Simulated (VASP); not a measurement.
# TiPd (Pm-3m) in VASP: vibrations by perturbation theory with PBEsol

Aim: the vibrations by perturbation theory of TiPd with PBEsol.

All numbers are computed with VASP 6.6.1; they aren't measurements. Logs are shortened: lines on timing, memory, paths and dates and some standing lists are left out, and cuts for length are marked.

**1. The cell of the first run**

The structure is cubic, space group Pm-3m (No. 221). Conventional cell: a = 3.133 Å, b = 3.133 Å, c = 3.133 Å, α = 90.00°, β = 90.00°, γ = 90.00°. Within 3.6 Å of Ti (site symmetry m-3m) lie 8 Pd at 2.71 Å and 6 Ti at 3.13 Å. Within 3.6 Å of Pd (site symmetry m-3m) lie 8 Ti at 2.71 Å and 6 Pd at 3.13 Å.

**2. Vibrations by perturbation theory, PBEsol**

File INCAR:

```
SYSTEM = TiPd
PREC     = Accurate       ! precision mode
ENCUT    = 500            ! plane-wave cutoff, eV
EDIFF    = 1E-8           ! SCF threshold, eV
ISMEAR   = 1              ! smearing method
SIGMA    = 0.2            ! smearing width, eV
LREAL    = .False.        ! projectors in reciprocal space
LASPH    = .True.         ! aspherical terms in the spheres
NELM     = 120            ! most SCF steps
ALGO     = Normal         ! electronic algorithm
ISIF     = 2              ! what is computed and relaxed
LWAVE    = .False.        ! write WAVECAR
LCHARG   = .False.        ! write CHGCAR
GGA      = PS             ! functional
IBRION   = 8              ! ionic algorithm
NSW      = 1              ! ionic steps
GGA_COMPAT= .False.
```

File KPOINTS:

```
Automatic mesh
0
Gamma
  12 12 12
  0 0 0
```

File POSCAR:

```
TiPd
1.0
    3.1329801104      0.0000000000      0.0000000000
    0.0000000000      3.1329801104      0.0000000000
    0.0000000000      0.0000000000      3.1329801104
Ti Pd
1 1
Direct
    0.5000000000      0.5000000000      0.5000000000
    0.0000000000      0.0000000000      0.0000000000
```

Potentials or basis: VASP PAW PBE potentials, release 64 (Ti_sv, Pd).

Started as:

```console
> cat potpaw_PBE.64/Ti_sv/POTCAR potpaw_PBE.64/Pd/POTCAR > POTCAR
> mpirun -np 1 vasp_std > vasp.out
```

OUTCAR:

```text
SYSTEM = TiPd
   PREC = Accurate
   ENCUT = 500
   EDIFF = 1E-8
   ISMEAR = 1
   LREAL = .False.
   LASPH = .True.
   NELM = 120
   ISIF = 2
   GGA = PS
   IBRION = 8
   NSW = 1

 ion  position               nearest neighbor table
   1  0.500  0.500  0.500-   2 2.71   2 2.71   2 2.71   2 2.71   2 2.71   2 2.71   2 2.71   2 2.71

   2  0.000  0.000  0.000-   1 2.71   1 2.71   1 2.71   1 2.71   1 2.71   1 2.71   1 2.71   1 2.71

  LATTYP: Found a simple cubic cell.
 ALAT       =     3.1329801104

  Lattice vectors:

 A1 = (   3.1329801104,   0.0000000000,   0.0000000000)
 A2 = (   0.0000000000,   3.1329801104,   0.0000000000)
 A3 = (   0.0000000000,   0.0000000000,   3.1329801104)

Analysis of symmetry for initial positions (statically):
=====================================================================
 Subroutine PRICEL returns:
 Original cell was already a primitive cell.

 Routine SETGRP: Setting up the symmetry group for a
 simple cubic supercell.

 Subroutine GETGRP returns: Found 48 space group operations
 (whereof 48 operations were pure point group operations)
 out of a pool of 48 trial point group operations.

The static configuration has the point symmetry O_h .

Analysis of symmetry for dynamics (positions and initial velocities):
=====================================================================
 Subroutine PRICEL returns:
 Original cell was already a primitive cell.

 Routine SETGRP: Setting up the symmetry group for a
 simple cubic supercell.

 Subroutine GETGRP returns: Found 48 space group operations
 (whereof 48 operations were pure point group operations)
 out of a pool of 48 trial point group operations.

The dynamic configuration has the point symmetry O_h .

 Subroutine INISYM returns: Found 48 space group operations
 (whereof 48 operations are pure point group operations),
 and found     1 'primitive' translations

----------------------------------------------------------------------------------------

                                     Primitive cell

  volume of cell :      30.7520

  direct lattice vectors                    reciprocal lattice vectors
     3.132980110  0.000000000  0.000000000     0.319184918  0.000000000  0.000000000
     0.000000000  3.132980110  0.000000000     0.000000000  0.319184918  0.000000000
     0.000000000  0.000000000  3.132980110     0.000000000  0.000000000  0.319184918

  length of vectors
     3.132980110  3.132980110  3.132980110     0.319184918  0.319184918  0.319184918

  position of ions in fractional coordinates (direct lattice)
     0.500000000  0.500000000  0.500000000
     0.000000000  0.000000000  0.000000000

  ion indices of the primitive-cell ions
   primitive index   ion index
                 1           1
                 2           2

----------------------------------------------------------------------------------------

 KPOINTS: Automatic mesh

Automatic generation of k-mesh.
 Grid dimensions read from file:
 generate k-points for:   12   12   12

 Generating k-lattice:

  Cartesian coordinates                     Fractional coordinates (reciprocal lattice)
     0.026598743  0.000000000  0.000000000     0.083333333  0.000000000  0.000000000
     0.000000000  0.026598743  0.000000000     0.000000000  0.083333333  0.000000000
     0.000000000  0.000000000  0.026598743     0.000000000  0.000000000  0.083333333

  Length of vectors
     0.026598743  0.026598743  0.026598743

  Shift w.r.t. Gamma in fractional coordinates (k-lattice)
     0.000000000  0.000000000  0.000000000

 Subroutine IBZKPT returns following result:
 ===========================================

 Found     84 irreducible k-points:

 Following reciprocal coordinates:
            Coordinates               Weight
  0.000000  0.000000  0.000000      1.000000
  0.083333  0.000000  0.000000      6.000000
  0.166667  0.000000  0.000000      6.000000
  0.250000  0.000000  0.000000      6.000000
  0.333333  0.000000  0.000000      6.000000
  0.416667  0.000000  0.000000      6.000000
[... 16 lines left out ...]
  0.333333  0.333333  0.000000     12.000000
  0.416667  0.333333  0.000000     24.000000
 [... further k-points ...]
[... 23 lines left out ...]
   NFREE  =      0    steps in history (QN), initial steepest desc. (CG)
   ISIF   =      2    stress and relaxation
   ISYM   =      2    0-nonsym 1-usesym 2-fastsym
   POTIM  = 0.5000    time-step for ionic-motion
   TEBEG  =    0.0;   TEEND  =   0.0 temperature during run
   PSTRESS=    0.0 pullay stress
   NELECT =      22.0000    total number of electrons
   NUPDOWN=      -1.0000    fix difference up-down
   EMIN   =  10.00;   EMAX   =-10.00  energy-range for DOS
   EFERMI =   0.00;   METHOD = LEGACY
   ISMEAR =     1;   SIGMA  =   0.20  broadening in eV -4-tet -1-fermi 0-gaus
   EFERMI_NEDOS =   21; number of points for ismear=-14 and -15
   IALGO  =     38    algorithm
   IMIX   =      4    mixing-type and parameters
     AMIX     =   0.40;   BMIX     =  1.00
     AMIX_MAG =   1.60;   BMIX_MAG =  1.00
  volume/ion in A,a.u.               =      15.38       103.76
  Fermi-wavevector in a.u.,A,eV,Ry     =   1.464170  2.766880 29.168074  2.143793
  Thomas-Fermi vector in A             =   2.580178
   LORBIT       =      0    0 simple, 1 ext, 2 COOP (PROOUT), +10 PAW based schemes
   GGA     = PS    functional components
   LHFCALC =     F    Hartree Fock is set to
   AEXX    =    0.0000 exact exchange contribution
   IVDW    =     0    specifies the selected vdW correction
   LEPSILON=     F    determine dielectric tensor
   LRPA    =     F    only Hartree local field effects (RPA)
 non-spin polarized calculation
 Methfessel and Paxton  Order N= 1 SIGMA  =   0.20
  energy-cutoff  :      500.00
  volume of cell :       30.75
 maximum number of plane-waves:       804
 NGX is ok and might be reduce to    24
   NGX = 11   NGY = 11   NGZ = 11

--------------------------------------- Ionic step        1  -------------------------------------------

 number of electron      22.0000003 magnetization

 Free energy of the ion-electron system (eV)
  ---------------------------------------------------
  ext. energy  EPLUGINS =         0.00000000
  ---------------------------------------------------
  free energy    TOTEN  =       -15.25824643 eV

  energy without entropy =      -15.26031840  energy(sigma->0) =      -15.25893709

 E-fermi :  10.1386     XC(G=0): -12.6946

 val. band max:       10.1265655613   @ k =   0.3333   0.3333   0.0000
 cond. band min:      10.1435182170   @ k =   0.3333   0.3333   0.0833
 fundamental gap:      0.0169526557
 Fermi energy:        10.1386033129

 k-point     1 :       0.0000    0.0000    0.0000
  band No.  band energies     occupation
      1     -47.1355      2.00000
      2     -23.3806      2.00000
      3     -23.3806      2.00000
      4     -23.3806      2.00000
      5       2.5594      2.00000
      6       4.7200      2.00000
      7       4.7200      2.00000
      8       6.9705      2.00000
      9       6.9705      2.00000
     10       6.9705      2.00000
     11      10.5887     -0.00657
     12      10.5887     -0.00657
     13      12.3665     -0.00000
     14      12.3665     -0.00000
[... 401 lines left out ...]
      2     -23.5361      2.00000
      3     -23.4993      2.00000
      4     -23.3575      2.00000
      5       4.8173      2.00000
      6       5.0375      2.00000
      7       6.1391      2.00000
      8       6.3256      2.00000
      9       7.1186      2.00000
     10       8.3474      2.00000
     11       9.9005      2.07054
     12      10.6392     -0.00229
     13      10.9405     -0.00000
     14      11.8457     -0.00000
     15      12.3339     -0.00000

 [... further k-points ...]
[... 5 lines left out ...]
  --------------------------------------------------------------------------------------
  -------------------------------------------------------------------------------------
  Total       -0.0663084     -0.0663084     -0.0663084      0.0000000      0.0000000      0.0000000
  in kB       -3.4546694     -3.4546694     -3.4546694      0.0000000      0.0000000      0.0000000
  external PRESSURE =      -3.4546694 kB  Pullay stress =       0.0000000 kB

 VOLUME and BASIS-vectors are now :
 -----------------------------------------------------------------------------
  energy-cutoff  :      500.00
  volume of cell :       30.75
      direct lattice vectors                 reciprocal lattice vectors
     3.132980110  0.000000000  0.000000000     0.319184918  0.000000000  0.000000000
     0.000000000  3.132980110  0.000000000     0.000000000  0.319184918  0.000000000
     0.000000000  0.000000000  3.132980110     0.000000000  0.000000000  0.319184918

 POSITION                                       TOTAL-FORCE (eV/Angst)
 -----------------------------------------------------------------------------------
      1.56649      1.56649      1.56649         0.000000      0.000000      0.000000
      0.00000      0.00000      0.00000         0.000000      0.000000      0.000000
 -----------------------------------------------------------------------------------
    total drift:                                0.000000      0.000000     -0.000000

  FREE ENERGIE OF THE ION-ELECTRON SYSTEM (eV)
  ---------------------------------------------------
  free  energy   TOTEN  =       -15.2582464334 eV

  energy  without entropy=      -15.2603184028  energy(sigma->0) =      -15.25893709

[... ionic steps 2 to 3 ...]

--------------------------------------- Ionic step        4  -------------------------------------------

------------------------ aborting loop because EDIFF is reached ----------------------------------------

[... ionic steps 5 to 6 ...]

--------------------------------------- Ionic step        7  -------------------------------------------

 Free energy of the ion-electron system (eV)
  ---------------------------------------------------
  ---------------------------------------------------
  free energy    TOTEN  =        -0.25203041 eV

  energy without entropy =       -0.25203043

------------------------ aborting loop because EDIFF is reached ----------------------------------------

 INTERNAL STRAIN TENSOR  FOR ION    2  DIRECTION 1   (eV/Angst):
 -----------------------------------------------------------------------------
     0.05800  0.00000  0.00000
    -0.00000 -0.01758 -0.00000
    -0.00000 -0.00000 -0.01758

 INTERNAL STRAIN TENSOR FOR ION    2 for displacements in x,y,z  (eV/Angst):
          X           Y           Z          XY          YZ          ZX
  --------------------------------------------------------------------------------
  x     0.00000     0.00000     0.00000     0.00000     0.00000     0.00000
  y     0.00000     0.00000     0.00000     0.00000     0.00000     0.00000
  z     0.00000     0.00000     0.00000     0.00000     0.00000     0.00000

 SECOND DERIVATIVES (NOT SYMMETRIZED)
 ------------------------------------
               1X          1Y          1Z          2X          2Y          2Z
  1X    -3.675273   -0.000000    0.000000    3.675273    0.000000   -0.000000
  1Y    -0.000000   -3.675273    0.000000    0.000000    3.675273   -0.000000
  1Z     0.000000    0.000000   -3.675273   -0.000000   -0.000000    3.675273
  2X     3.681439    0.000000   -0.000000   -3.681439   -0.000000    0.000000
  2Y     0.000000    3.681439   -0.000000   -0.000000   -3.681439    0.000000
  2Z     0.000000    0.000000    3.681439   -0.000000   -0.000000   -3.681439

 Eigenvectors and eigenvalues of the dynamical matrix
 ----------------------------------------------------

   1 f  =    5.216784 THz    32.778021 2PiTHz  174.013185 cm-1    21.574876 meV
             X         Y         Z           dx          dy          dz
      1.566490  1.566490  1.566490     0.830263    0.000000    0.000000
      0.000000  0.000000  0.000000    -0.557372    0.000000    0.000000
[... 21 lines left out ...]
   6 f/i=    0.002023 THz     0.012713 2PiTHz    0.067494 cm-1     0.008368 meV
             X         Y         Z           dx          dy          dz
      1.566490  1.566490  1.566490    -0.557372    0.000000   -0.000000
      0.000000  0.000000  0.000000    -0.830263   -0.000000    0.000000

--------------------------------------------------------------------------------------------------------

 ELASTIC MODULI CONTR FROM IONIC RELAXATION (kBar)
 Direction    XX          YY          ZZ          XY          YZ          ZX
 --------------------------------------------------------------------------------
 XX           0.0000      0.0000      0.0000      0.0000      0.0000      0.0000
 YY           0.0000      0.0000      0.0000      0.0000      0.0000      0.0000
 ZZ           0.0000      0.0000      0.0000      0.0000      0.0000      0.0000
 XY           0.0000      0.0000      0.0000      0.0000      0.0000      0.0000
 YZ           0.0000      0.0000      0.0000      0.0000      0.0000      0.0000
 ZX           0.0000      0.0000      0.0000      0.0000      0.0000      0.0000
 --------------------------------------------------------------------------------
```

Wall time 4.4 min (1 thread of Intel Xeon 8481C, shared host); peak memory 0.34 GiB.

Results:

* Highest phonon frequency at Γ: 174 cm⁻¹

Phonon frequencies in cm⁻¹ (negative: imaginary):
| q point | frequencies |
| --- | --- |
| (0.000, 0.000, 0.000) | 0 0 0 174 174 174 |

Caveat: the PAW data sets were made with another functional, which shifts forces and pressure a little.
